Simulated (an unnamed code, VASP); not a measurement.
## SrZrO3 in two plane-wave programs

Aim: how closely do two programs agree when they are given the same cell, functional and k mesh? The cell is taken from a series of runs on this material, whose earlier steps may have relaxed, scaled, displaced or heated it; both programs get it as it stands.

Main program and level: unnamed code; plane waves, with VASP 6.6.1 beside it; LDA.

### Step 1. The starting structure

It takes space group Pnma (No. 62, orthorhombic). Conventional cell: a = 5.817 Å, b = 8.205 Å, c = 5.976 Å, α = 90.00°, β = 90.00°, γ = 90.00°. Sr has 9 O at 2.57 to 3.16 Å nearest. Nearest to Zr lie 6 O at 2.09 to 2.14 Å. O has 2 Zr at 2.11 to 2.14 Å and 3 Sr at 2.57 to 2.91 Å nearest. Nearest to O lie 2 Zr at 2.09 Å and 3 Sr at 2.61 to 3.16 Å. Farther neighbours and most contacts between anions are not listed.

### Step 2. The unnamed code: single point, LDA

Unnamed-code runs on PAW files that the input asks for by source.

With cell and atoms fixed, the geometry can't cause a difference; cores, projectors, grids and the points listed under the comparison can.

The input, input.yaml:

```yaml
crystal:
  lattice:
    - [5.8171, 0.0, 0.0]
    - [0.0, 8.2048, 0.0]
    - [0.0, 0.0, 5.9763]
  atoms:
    - { symbol: Sr, position: [0.4758, 0.25, 0.996] }
    - { symbol: Sr, position: [0.5242, 0.75, 0.004] }
    - { symbol: Sr, position: [0.0242, 0.75, 0.496] }
    - { symbol: Sr, position: [0.9758, 0.25, 0.504] }
    - { symbol: Zr, position: [0.0, 0.0, 0.0] }
    - { symbol: Zr, position: [0.0, 0.5, 0.0] }
    - { symbol: Zr, position: [0.5, 0.0, 0.5] }
    - { symbol: Zr, position: [0.5, 0.5, 0.5] }
    - { symbol: O, position: [0.7163, 0.0363, 0.7846] }
    - { symbol: O, position: [0.2837, 0.5363, 0.2154] }
    - { symbol: O, position: [0.7837, 0.9637, 0.2846] }
    - { symbol: O, position: [0.2163, 0.4637, 0.7154] }
    - { symbol: O, position: [0.2837, 0.9637, 0.2154] }
    - { symbol: O, position: [0.7163, 0.4637, 0.7846] }
    - { symbol: O, position: [0.2163, 0.0363, 0.7154] }
    - { symbol: O, position: [0.7837, 0.5363, 0.2846] }
    - { symbol: O, position: [0.0133, 0.25, 0.0687] }
    - { symbol: O, position: [0.9867, 0.75, 0.9313] }
    - { symbol: O, position: [0.4867, 0.75, 0.5687] }
    - { symbol: O, position: [0.5133, 0.25, 0.4313] }
kpoints:
  mp_grid: { grid: [4, 4, 4] }
scf:
  occupations: { method: fermi_dirac, width: 0.02 }
  n_extra_bands: 14
hamiltonian:
  xc: lda
  pseudopotentials: { kind: paw, source: dft }
output:
  forces: true
  core_levels:
    shells: { Zr: ["3d"], Sr: ["3d"] }
    counted_from: conduction_bottom
    add_spin: false
```

Started as:

```bash
$ dft run input.yaml --threads 4 --pin off --max-ram 10240MiB --backend cpu --events-out ev --progress --plain --runs-dir out
```

Numbers of over 12 decimals in the logs are rounded to 6 here.

The program printed:

```text
scf.n_extra_bands = 14 over 80 filled bands (N_el = 160.0): the run solves 94 bands
Engine: dft, aarch64-unknown-linux-gnu
Pseudopotentials: kind: paw
Pseudopotential: Sr, paw, valence charge 10, recommended cutoff 350 eV (normal), Sr.paw
Pseudopotential: Zr, paw, valence charge 12, recommended cutoff 420 eV (normal), Zr.paw
Pseudopotential: O, paw, valence charge 6, recommended cutoff 930 eV (normal), O.paw
Functional definition: SPW92
  exchange = slater_x
  correlation = pw_c
Crystal: 20 atoms, lattice volume = 285.238 Å³
Basis set: ecut = 930 eV, 18353 PW (Γ)
Bands: 94, of which v1, the nominal top of the filled ones, is band 80 counted from 1 (79 counted from 0)
Symmetry: 8 space group operations
Space group: Pnma (ITA 62), of the structure as read, at distance tolerance 6.6e-5 Å
k-points: 27 of 64
Non-local potential: Sr, projectors of the file, l = 0: 2, l = 1: 2, l = 2: 2, l = 3: 1
Non-local potential: Zr, projectors of the file, l = 0: 3, l = 1: 3, l = 2: 3, l = 3: 2
Non-local potential: O, projectors of the file, l = 0: 2, l = 1: 2, l = 2: 1
PAW form: soft (Blöchl's): semilocal exchange-correlation on the pseudo side does not see the compensation charge
PAW frozen core: Sr, regenerated for the run's functional, and the local potential with it (the file was generated under x = pbe(κ = 0.804, μ = 0.219515), c = pbe(β = 0.066725))
PAW frozen core: Zr, regenerated for the run's functional, and the local potential with it (the file was generated under x = pbe(κ = 0.804, μ = 0.219515), c = pbe(β = 0.066725))
PAW frozen core: O, regenerated for the run's functional, and the local potential with it (the file was generated under x = pbe(κ = 0.804, μ = 0.219515), c = pbe(β = 0.066725))
PAW one-centre angular grid: Sr, 194 points (default); XC on 64 Gauss nodes
PAW one-centre angular grid: Zr, 590 points (default); XC on 64 Gauss nodes
PAW one-centre angular grid: O, 110 points (default); XC on 64 Gauss nodes
Initial density: superposition of atomic densities (chi_scale 0.1, normalization cell, long waves kept (reshape's long-wave potential 0.00 eV rms))
Initial wavefunctions: pseudopotential atomic-orbital guess
Functional: x = slater, c = lda
SCF iter   1: F=—  HF=-36794.701772 eV  |F-HF|=—  |Δ(HF+E_count)|=         —  Δρ=5.70e-2  dr2=6.93e0  ethr=3.10e-3  ⟨swp⟩=8.9  Hψ=11162  notcnv=0  defer=18
preconditioner: auto → Resta (q_TF=auto, 2.478 Å⁻¹)  ε∞=3.9  [insulator: Δε(μ)=3.129 eV  Ē_g=15.479 eV  σ=0.020 eV  W_gap=1.00  n_scr=66 (ndim 8)  ℏωp=26.4 eV  f_vac=0.000  D(μ)=0.00/eV (n_scr^D=0)  ε∞_Penn≈3.9]
SCF iter   2: F=—  HF=-36793.043820 eV  |F-HF|=—  |Δ(HF+E_count)|=    1.66e0  Δρ=2.52e-2  dr2=1.92e0  ethr=3.10e-3  ⟨swp⟩=2.2  Hψ=4397  notcnv=0  defer=224
SCF iter   3: F=—  HF=-36792.608524 eV  |F-HF|=—  |Δ(HF+E_count)|=   4.35e-1  Δρ=1.48e-2  dr2=4.65e-1  ethr=1.20e-3  ⟨swp⟩=2.6  Hψ=4135  notcnv=0  defer=224
SCF iter   4: F=—  HF=-36792.501774 eV  |F-HF|=—  |Δ(HF+E_count)|=   1.07e-1  Δρ=2.91e-3  dr2=1.63e-2  ethr=2.91e-4  ⟨swp⟩=2.9  Hψ=4603  notcnv=0  defer=224
SCF iter   5: F=—  HF=-36792.502601 eV  |F-HF|=—  |Δ(HF+E_count)|=   8.27e-4  Δρ=1.24e-3  dr2=3.47e-3  ethr=1.02e-5  ⟨swp⟩=2.0  Hψ=3428  notcnv=0  defer=224
SCF iter   6: F=—  HF=-36792.501995 eV  |F-HF|=—  |Δ(HF+E_count)|=   6.06e-4  Δρ=4.21e-4  dr2=4.12e-4  ethr=2.17e-6  ⟨swp⟩=2.0  Hψ=3943  notcnv=0  defer=224
SCF iter   7: F=—  HF=-36792.501967 eV  |F-HF|=—  |Δ(HF+E_count)|=   2.78e-5  Δρ=1.00e-4  dr2=2.43e-5  ethr=2.57e-7  ⟨swp⟩=2.0  Hψ=3459  notcnv=0  defer=224
SCF iter   8: F=—  HF=-36792.502627 eV  |F-HF|=—  |Δ(HF+E_count)|=   6.60e-4  Δρ=1.23e-5  dr2=4.03e-7  ethr=1.52e-8  ⟨swp⟩=2.0  Hψ=3437  notcnv=0  defer=224
SCF iter   9: F=-36792.502627 eV  HF=-36792.502627 eV  |F-HF|=4.80e-10  |Δ(HF+E_count)|=   7.53e-8  Δρ=1.31e-6  dr2=4.33e-9  ethr=6.25e-11  ⟨swp⟩=15.2  Hψ=14511  notcnv=0
SCF 1 converged in 9 iterations: F = -36792.502627 eV  dr2 = 4.33e-9
  greatest PAW one-centre occupation: 0.955 electrons in one spin orbital (limit 2), on the Zr atom at site 5 (counted from 0), in its partial waves of l = 0
── core hole 1/2: 3d of Sr 0 ──
── 3d of Sr 0: 133.884 eV over the cell without the hole, in 13 iterations ──
── core hole 2/2: 3d of Zr 4 ──
── 3d of Zr 4: 180.367 eV over the cell without the hole, in 14 iterations ──
SCF converged after 9 iterations
Free energy (F): -36792.502627 eV
Harris-Foulkes:  -36792.502627 eV  (|F-HF|=4.80e-10)
Internal energy: -36792.502627 eV  (E = F + TS)
E sigma→0 (E₀):  -36792.502627 eV
Fermi energy:    9.958340 eV
--- Per-component energies (eV) ---
  E_band       = -747.451898
  E_kinetic    = 5385.430327
  E_local      = -11324.354036  (includes V_loc(G=0)·N_el)
  E_nonlocal   = 3074.934766
  E_hartree    = 2832.074682
  E_xc         = -2719.773315
  E_vxc        = -3020.726515  (∫ρ·V_xc dr)
  E_paw        = -23069.140479  (= ΣΔE_a)
  E_vpaw       = -526.885216  (= ΣTr[D̂ρ^β])
  E_aug_tail   = 0.000149  (compensation charges beyond the density's cutoff)
  E_ewald      = -10975.495107
  E_core_change = 3.820386  (= ΣΔE_core)
  E_smearing   = -0.000000  (= −TS)
  E_closure    = 0.000000  (closes the sum)
  Σ components = -36792.502627   (vs F -36792.502627, Δ=0.00e0)
--- Forces (eV/Å), atoms counted from 1 ---
  atom   1  Sr     0.00180297    -0.00000000     0.02085906
  atom   2  Sr    -0.00180297    -0.00000000    -0.02085906
  atom   3  Sr    -0.00180297     0.00000000     0.02085906
  atom   4  Sr     0.00180297     0.00000000    -0.02085906
  atom   5  Zr     0.00000000    -0.00000000     0.00000000
  atom   6  Zr     0.00000000     0.00000000    -0.00000000
  atom   7  Zr     0.00000000    -0.00000000     0.00000000
  atom   8  Zr     0.00000000     0.00000000     0.00000000
  atom   9  O     -0.07854678    -0.00015143    -0.11792407
  atom  10  O      0.07854678    -0.00015143     0.11792407
  atom  11  O      0.07854678     0.00015143    -0.11792407
  atom  12  O     -0.07854678     0.00015143     0.11792407
  atom  13  O      0.07854678     0.00015143     0.11792407
  atom  14  O     -0.07854678     0.00015143    -0.11792407
  atom  15  O     -0.07854678    -0.00015143     0.11792407
  atom  16  O      0.07854678    -0.00015143    -0.11792407
  atom  17  O      0.11567362     0.00000000     0.09331288
  atom  18  O     -0.11567362     0.00000000    -0.09331288
  atom  19  O     -0.11567362    -0.00000000     0.09331288
  atom  20  O      0.11567362    -0.00000000    -0.09331288
  max |Σ_I F_I| component: 1.39e-17 eV/Å
--- Band table (eV; the first three rows and the last of 27) ---
  k-point 0: bands = [... 76 lower, 8.1159, 8.1294, 8.1678, 8.1709, 11.6846, 11.7989, 11.9137, 12.1704, ... 10 higher]
  k-point 1: bands = [... 76 lower, 8.0516, 8.0831, 8.0885, 8.1433, 12.0131, 12.2254, 12.2869, 12.6055, ... 10 higher]
  k-point 2: bands = [... 76 lower, 7.8863, 7.8863, 8.0049, 8.0049, 12.6993, 12.6993, 12.9502, 12.9502, ... 10 higher]
  k-point 26: bands = [... 76 lower, 7.9640, 7.9640, 7.9640, 7.9640, 12.9481, 12.9481, 12.9481, 12.9481, ... 10 higher]
--- Core levels from the conduction bottom, as differences alone (as output.core_levels.counted_from types it; a hole's nearest image at 5.8 Å) ---
  the holes have no spin, as output.core_levels.add_spin types it
  atom         alike  shell      binding/eV   shift/eV difference/eV images/eV   SCF
  Sr 0             4     3d               –     +0.000       133.884         –    13
  Zr 4             4     3d               –     +0.000       180.367         –    14
  the dataset of Sr with a 3d hole: scattering error 0.003 eV; free atom: Dirac core, large and small components
  the two lines of Sr's 3d: 3d3/2 +1.044 eV and 3d5/2 -0.696 eV off its levels, 2 : 3 in strength
  the dataset of Zr with a 3d hole: scattering error 0.004 eV; free atom: Dirac core, large and small components
  the two lines of Zr's 3d: 3d3/2 +1.430 eV and 3d5/2 -0.953 eV off its levels, 2 : 3 in strength
```

Wall time 7.3 min (4 threads of Arm Neoverse N1, shared host); peak memory 3.5 GiB.

(Part 1 of 2 ends here.)

[Lines on the potential files, build, host, timing and source positions are cut from VASP's logs without a mark.]

[Logs are printed without paths, hosts, clocks, repeated set-up lines and the standing remarks that a program may print on its own settings, such as how far it seeks lower states.]

[Hosts, paths, dates, database ids (printed as entryN), source tags and the programs' standing remarks are cut or masked in the printed files.]

[VASP runs that did not converge can be left out without a line of their own.]
